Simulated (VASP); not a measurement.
# ZnGeAs2 (I-42d) in VASP: further runs, part 2 of 2

VASP 6.6.1. The steps go on from the part before.

## Step 3: Single point, PBEsol (21.96 Å³/atom)

This run uses another cell than the first one, of 21.96 Å³/atom.

INCAR reads:

```
SYSTEM = ZnGeAs2
  PREC = Accurate
  ENCUT = 520
  EDIFF = 1E-6
  ISMEAR = -1
  SIGMA = 0.05
  LREAL = .FALSE.
  LASPH = .TRUE.
  NELM = 100
  ALGO = Normal
  ISIF = 2
  LWAVE = .FALSE.
  LCHARG = .FALSE.
  GGA = PS
  NBANDS = 46
```

KPOINTS reads:

```
regular mesh
0
G
  7 7 7
  0 0 0
```

POSCAR reads:

```
ZnGeAs2
1.0
   -2.8159725811      2.8159725811      5.5375827652
    2.8159725811     -2.8159725811      5.5375827652
    2.8159725811      2.8159725811     -5.5375827652
As Ge Zn
4 2 2
Direct
    0.1390000000      0.6250000000      0.0140000000
    0.8750000000      0.8610000000      0.4860000000
    0.6110000000      0.1250000000      0.9860000000
    0.3750000000      0.3890000000      0.5140000000
    0.2500000000      0.7500000000      0.5000000000
    0.5000000000      0.5000000000      0.0000000000
    0.7500000000      0.2500000000      0.5000000000
    0.0000000000      0.0000000000      0.0000000000
```

Potentials or basis: VASP PAW PBE potentials, release 64 (As, Ge_d, Zn).

Run with:

```bash
$ cat potpaw_PBE.64/As/POTCAR potpaw_PBE.64/Ge_d/POTCAR potpaw_PBE.64/Zn/POTCAR > POTCAR
$ mpirun -np 1 vasp_std > vasp.out
```

OUTCAR:

```text
SYSTEM = ZnGeAs2
   PREC = Accurate
   ENCUT = 520
   EDIFF = 1E-6
   ISMEAR = -1
   LREAL = .FALSE.
   LASPH = .TRUE.
   NELM = 100
   ISIF = 2
   GGA = PS

 ion  position               nearest neighbor table
   1  0.139  0.625  0.014-   5 2.38   6 2.38   8 2.47   7 2.47
   2  0.875  0.861  0.486-   5 2.38   6 2.38   8 2.47   7 2.47
   3  0.611  0.125  0.986-   5 2.38   6 2.38   7 2.47   8 2.47
   4  0.375  0.389  0.514-   5 2.38   6 2.38   7 2.47   8 2.47
   5  0.250  0.750  0.500-   1 2.38   2 2.38   3 2.38   4 2.38
   6  0.500  0.500  0.000-   1 2.38   2 2.38   3 2.38   4 2.38
   7  0.750  0.250  0.500-   4 2.47   2 2.47   1 2.47   3 2.47
   8  0.000  0.000  0.000-   1 2.47   4 2.47   3 2.47   2 2.47

  LATTYP: Found a body centered tetragonal cell.
 ALAT       =     5.6319451622
 C/A-ratio  =     1.9664902998

  Lattice vectors:

 A1 = (  -2.8159725811,   2.8159725811,   5.5375827652)
 A2 = (   2.8159725811,  -2.8159725811,   5.5375827652)
 A3 = (   2.8159725811,   2.8159725811,  -5.5375827652)

Analysis of symmetry for initial positions (statically):
=====================================================================
 Subroutine PRICEL returns:
 Original cell was already a primitive cell.

 Routine SETGRP: Setting up the symmetry group for a
 body centered tetragonal supercell.

 Subroutine GETGRP returns: Found  8 space group operations
 (whereof  4 operations were pure point group operations)
 out of a pool of 16 trial point group operations.

The static configuration has the point symmetry S_4 .
 The point group associated with its full space group is D_2d.

Analysis of symmetry for dynamics (positions and initial velocities):
=====================================================================
 Subroutine PRICEL returns:
 Original cell was already a primitive cell.

 Routine SETGRP: Setting up the symmetry group for a
 body centered tetragonal supercell.

 Subroutine GETGRP returns: Found  8 space group operations
 (whereof  4 operations were pure point group operations)
 out of a pool of 16 trial point group operations.

The dynamic configuration has the point symmetry S_4 .
 The point group associated with its full space group is D_2d.

 Subroutine INISYM returns: Found  8 space group operations
 (whereof  4 operations are pure point group operations),
 and found     1 'primitive' translations

----------------------------------------------------------------------------------------

                                     Primitive cell

  volume of cell :     175.6455

  direct lattice vectors                    reciprocal lattice vectors
    -2.815972581  2.815972581  5.537582765     0.000000000  0.177558547  0.090292104
     2.815972581 -2.815972581  5.537582765     0.177558547  0.000000000  0.090292104
     2.815972581  2.815972581 -5.537582765     0.177558547  0.177558547  0.000000000

  length of vectors
     6.820866956  6.820866956  6.820866956     0.199197645  0.199197645  0.251105705

  position of ions in fractional coordinates (direct lattice)
     0.139000000  0.625000000  0.014000000
     0.875000000  0.861000000  0.486000000
     0.611000000  0.125000000  0.986000000
     0.375000000  0.389000000  0.514000000
     0.250000000  0.750000000  0.500000000
     0.500000000  0.500000000  0.000000000
[... 47 lines left out ...]
  0.285714  0.142857  0.000000     16.000000
[... 16 lines left out ...]
 -0.142857  0.285714  0.142857      8.000000
 -0.428571  0.428571  0.142857      8.000000
 [... further k-points ...]
   k-points           NKPTS =     40   k-points in BZ     NKDIM =     40   number of bands    NBANDS=     46
   number of dos      NEDOS =    301   number of ions     NIONS =      8
   total plane-waves  NPLWV = 157464
   dimension x,y,z NGX =    54 NGY =   54 NGZ =   54
   dimension x,y,z NGXF=   108 NGYF=  108 NGZF=  108
   ions per type =               4   2   2
   NGX,Y,Z   is equivalent  to a cutoff of  13.16, 13.16, 13.16 a.u.
   NGXF,Y,Z  is equivalent  to a cutoff of  26.32, 26.32, 26.32 a.u.
 SYSTEM =  ZnGeAs2
   PREC   = accura    normal or accurate (medium, high low for compatibility)
   ISTART =      0    job   : 0-new  1-cont  2-samecut
   ICHARG =      2    charge: 1-file 2-atom 10-const
   ISPIN  =      1    spin polarized calculation?
   LNONCOLLINEAR =      F non collinear calculations
   LSORBIT =      F    spin-orbit coupling
   LASPH  =      T    aspherical Exc in radial PAW
   ENCUT  =  520.0 eV  38.22 Ry    6.18 a.u.  12.68 12.68 12.68*2*pi/ulx,y,z
   NELM   =    100;   NELMIN=  2; NELMDL= -5     # of ELM steps
   EDIFF  = 0.1E-05   stopping-criterion for ELM
   LREAL  =      F    real-space projection
   EDIFFG = 0.1E-04   stopping-criterion for IOM
   NSW    =      0    number of steps for IOM
   IBRION =     -1    ionic relax: 0-MD 1-quasi-New 2-CG
   NFREE  =      0    steps in history (QN), initial steepest desc. (CG)
   ISIF   =      2    stress and relaxation
   ISYM   =      2    0-nonsym 1-usesym 2-fastsym
   POTIM  = 0.5000    time-step for ionic-motion
   TEBEG  =    0.0;   TEEND  =   0.0 temperature during run
   PSTRESS=    0.0 pullay stress
   NELECT =      72.0000    total number of electrons
   NUPDOWN=      -1.0000    fix difference up-down
   EMIN   =  10.00;   EMAX   =-10.00  energy-range for DOS
   EFERMI =   0.00;   METHOD = LEGACY
   ISMEAR =    -1;   SIGMA  =   0.05  broadening in eV -4-tet -1-fermi 0-gaus
   EFERMI_NEDOS =   21; number of points for ismear=-14 and -15
   IALGO  =     38    algorithm
   IMIX   =      4    mixing-type and parameters
     AMIX     =   0.40;   BMIX     =  1.00
     AMIX_MAG =   1.60;   BMIX_MAG =  1.00
  volume/ion in A,a.u.               =      21.96       148.16
  Fermi-wavevector in a.u.,A,eV,Ry     =   1.216111  2.298117 20.122018  1.478927
  Thomas-Fermi vector in A             =   2.351476
   LORBIT       =      0    0 simple, 1 ext, 2 COOP (PROOUT), +10 PAW based schemes
   GGA     = PS    functional components
   LHFCALC =     F    Hartree Fock is set to
   AEXX    =    0.0000 exact exchange contribution
   IVDW    =     0    specifies the selected vdW correction
   LEPSILON=     F    determine dielectric tensor
   LRPA    =     F    only Hartree local field effects (RPA)
 non-spin polarized calculation
  energy-cutoff  :      520.00
  volume of cell :      175.65
 maximum number of plane-waves:      4781
 NGX is ok and might be reduce to    54
   NGX = 25   NGY = 25   NGZ = 25

 number of electron      72.0000012 magnetization

 Free energy of the ion-electron system (eV)
  ---------------------------------------------------
  ext. energy  EPLUGINS =         0.00000000
  ---------------------------------------------------
  free energy    TOTEN  =       -34.31881124 eV

  energy without entropy =      -34.31873341  energy(sigma->0) =      -34.31877233

 E-fermi :   3.8229     XC(G=0):  -9.8550

 val. band max:        3.5980035906   @ k =   0.0000   0.0000   0.0000
 cond. band min:       4.0105301798   @ k =   0.0000   0.0000   0.0000
 fundamental gap:      0.4125265892
 Fermi energy:         3.8229330396

 k-point     1 :       0.0000    0.0000    0.0000
  band No.  band energies     occupation
      1     -21.3498      2.00000
      2     -21.3494      2.00000
      3     -21.3494      2.00000
      4     -21.3437      2.00000
      5     -21.3388      2.00000
      6     -21.3388      2.00000
[... 1165 lines left out ...]
     45       8.5178      0.00000
     46       8.7475      0.00000

 [... further k-points ...]

------------------------ aborting loop because EDIFF is reached ----------------------------------------

  FORCE on cell =-STRESS in cart. coord.  units (eV):
  Direction    XX          YY          ZZ          XY          YZ          ZX
  --------------------------------------------------------------------------------------
  -------------------------------------------------------------------------------------
  Total        2.5439667      2.5439667      2.2274400      0.0000000      0.0000000     -0.0000000
  in kB       23.2051802     23.2051802     20.3179338      0.0000000      0.0000000     -0.0000000
  external PRESSURE =      22.2427647 kB  Pullay stress =       0.0000000 kB

 VOLUME and BASIS-vectors are now :
 -----------------------------------------------------------------------------
  energy-cutoff  :      520.00
  volume of cell :      175.65
      direct lattice vectors                 reciprocal lattice vectors
    -2.815972581  2.815972581  5.537582765     0.000000000  0.177558547  0.090292104
     2.815972581 -2.815972581  5.537582765     0.177558547  0.000000000  0.090292104
     2.815972581  2.815972581 -5.537582765     0.177558547  0.177558547  0.000000000

 POSITION                                       TOTAL-FORCE (eV/Angst)
 -----------------------------------------------------------------------------------
      1.40799     -1.32914      4.15319         0.000000     -0.944655     -0.000000
      1.32914      1.40799      6.92198         0.944655     -0.000000     -0.000000
      1.40799      4.14511     -1.38440         0.000000      0.944655     -0.000000
      1.48683      1.40799      1.38440        -0.944655     -0.000000     -0.000000
      2.81597      0.00000      2.76879         0.000000     -0.000000     -0.000000
      0.00000      0.00000      5.53758         0.000000     -0.000000      0.000000
      0.00000      2.81597      2.76879         0.000000     -0.000000      0.000000
      0.00000      0.00000      0.00000         0.000000     -0.000000     -0.000000
 -----------------------------------------------------------------------------------
    total drift:                                0.000012      0.000012      0.000007

  FREE ENERGIE OF THE ION-ELECTRON SYSTEM (eV)
  ---------------------------------------------------
  free  energy   TOTEN  =       -34.3188112401 eV

  energy  without entropy=      -34.3187334142  energy(sigma->0) =      -34.31877233
```

Run time: 7.7 min. Hardware: 1 thread of Intel Xeon Platinum 8259CL at 2.50GHz (Skylake/Cascade Lake), shared host; peak memory 0.59 GiB.

Results:

| Property | Result |
| --- | --- |
| Free energy | -34.3188 eV |
| Pressure | 2.2 GPa |
| Largest force | 0.945 eV/Å |
| Band gap on the k mesh | 0.41 eV |

Forces in eV/Å, atoms in the order of the input:
```
As   0.000 -0.945  0.000
As   0.945  0.000  0.000
As   0.000  0.945  0.000
As  -0.945  0.000  0.000
Ge   0.000  0.000  0.000
Ge   0.000  0.000  0.000
Zn   0.000  0.000  0.000
Zn   0.000  0.000  0.000
```

Levels at points of the mesh, in eV from the valence-band top:
```tsv
k point	band 32	band 33	band 34	band 35	band 36	band 37	band 38	band 39	band 40	band 41
(0.00, 0.00, 0.00)	-2.48	-2.48	-0.07	-0.07	0.00	0.41	1.17	1.56	2.96	2.96
```

Caveat: semilocal functionals underestimate gaps, and a narrow one can read as zero; the PAW data sets were made with another functional, which shifts forces and pressure a little.
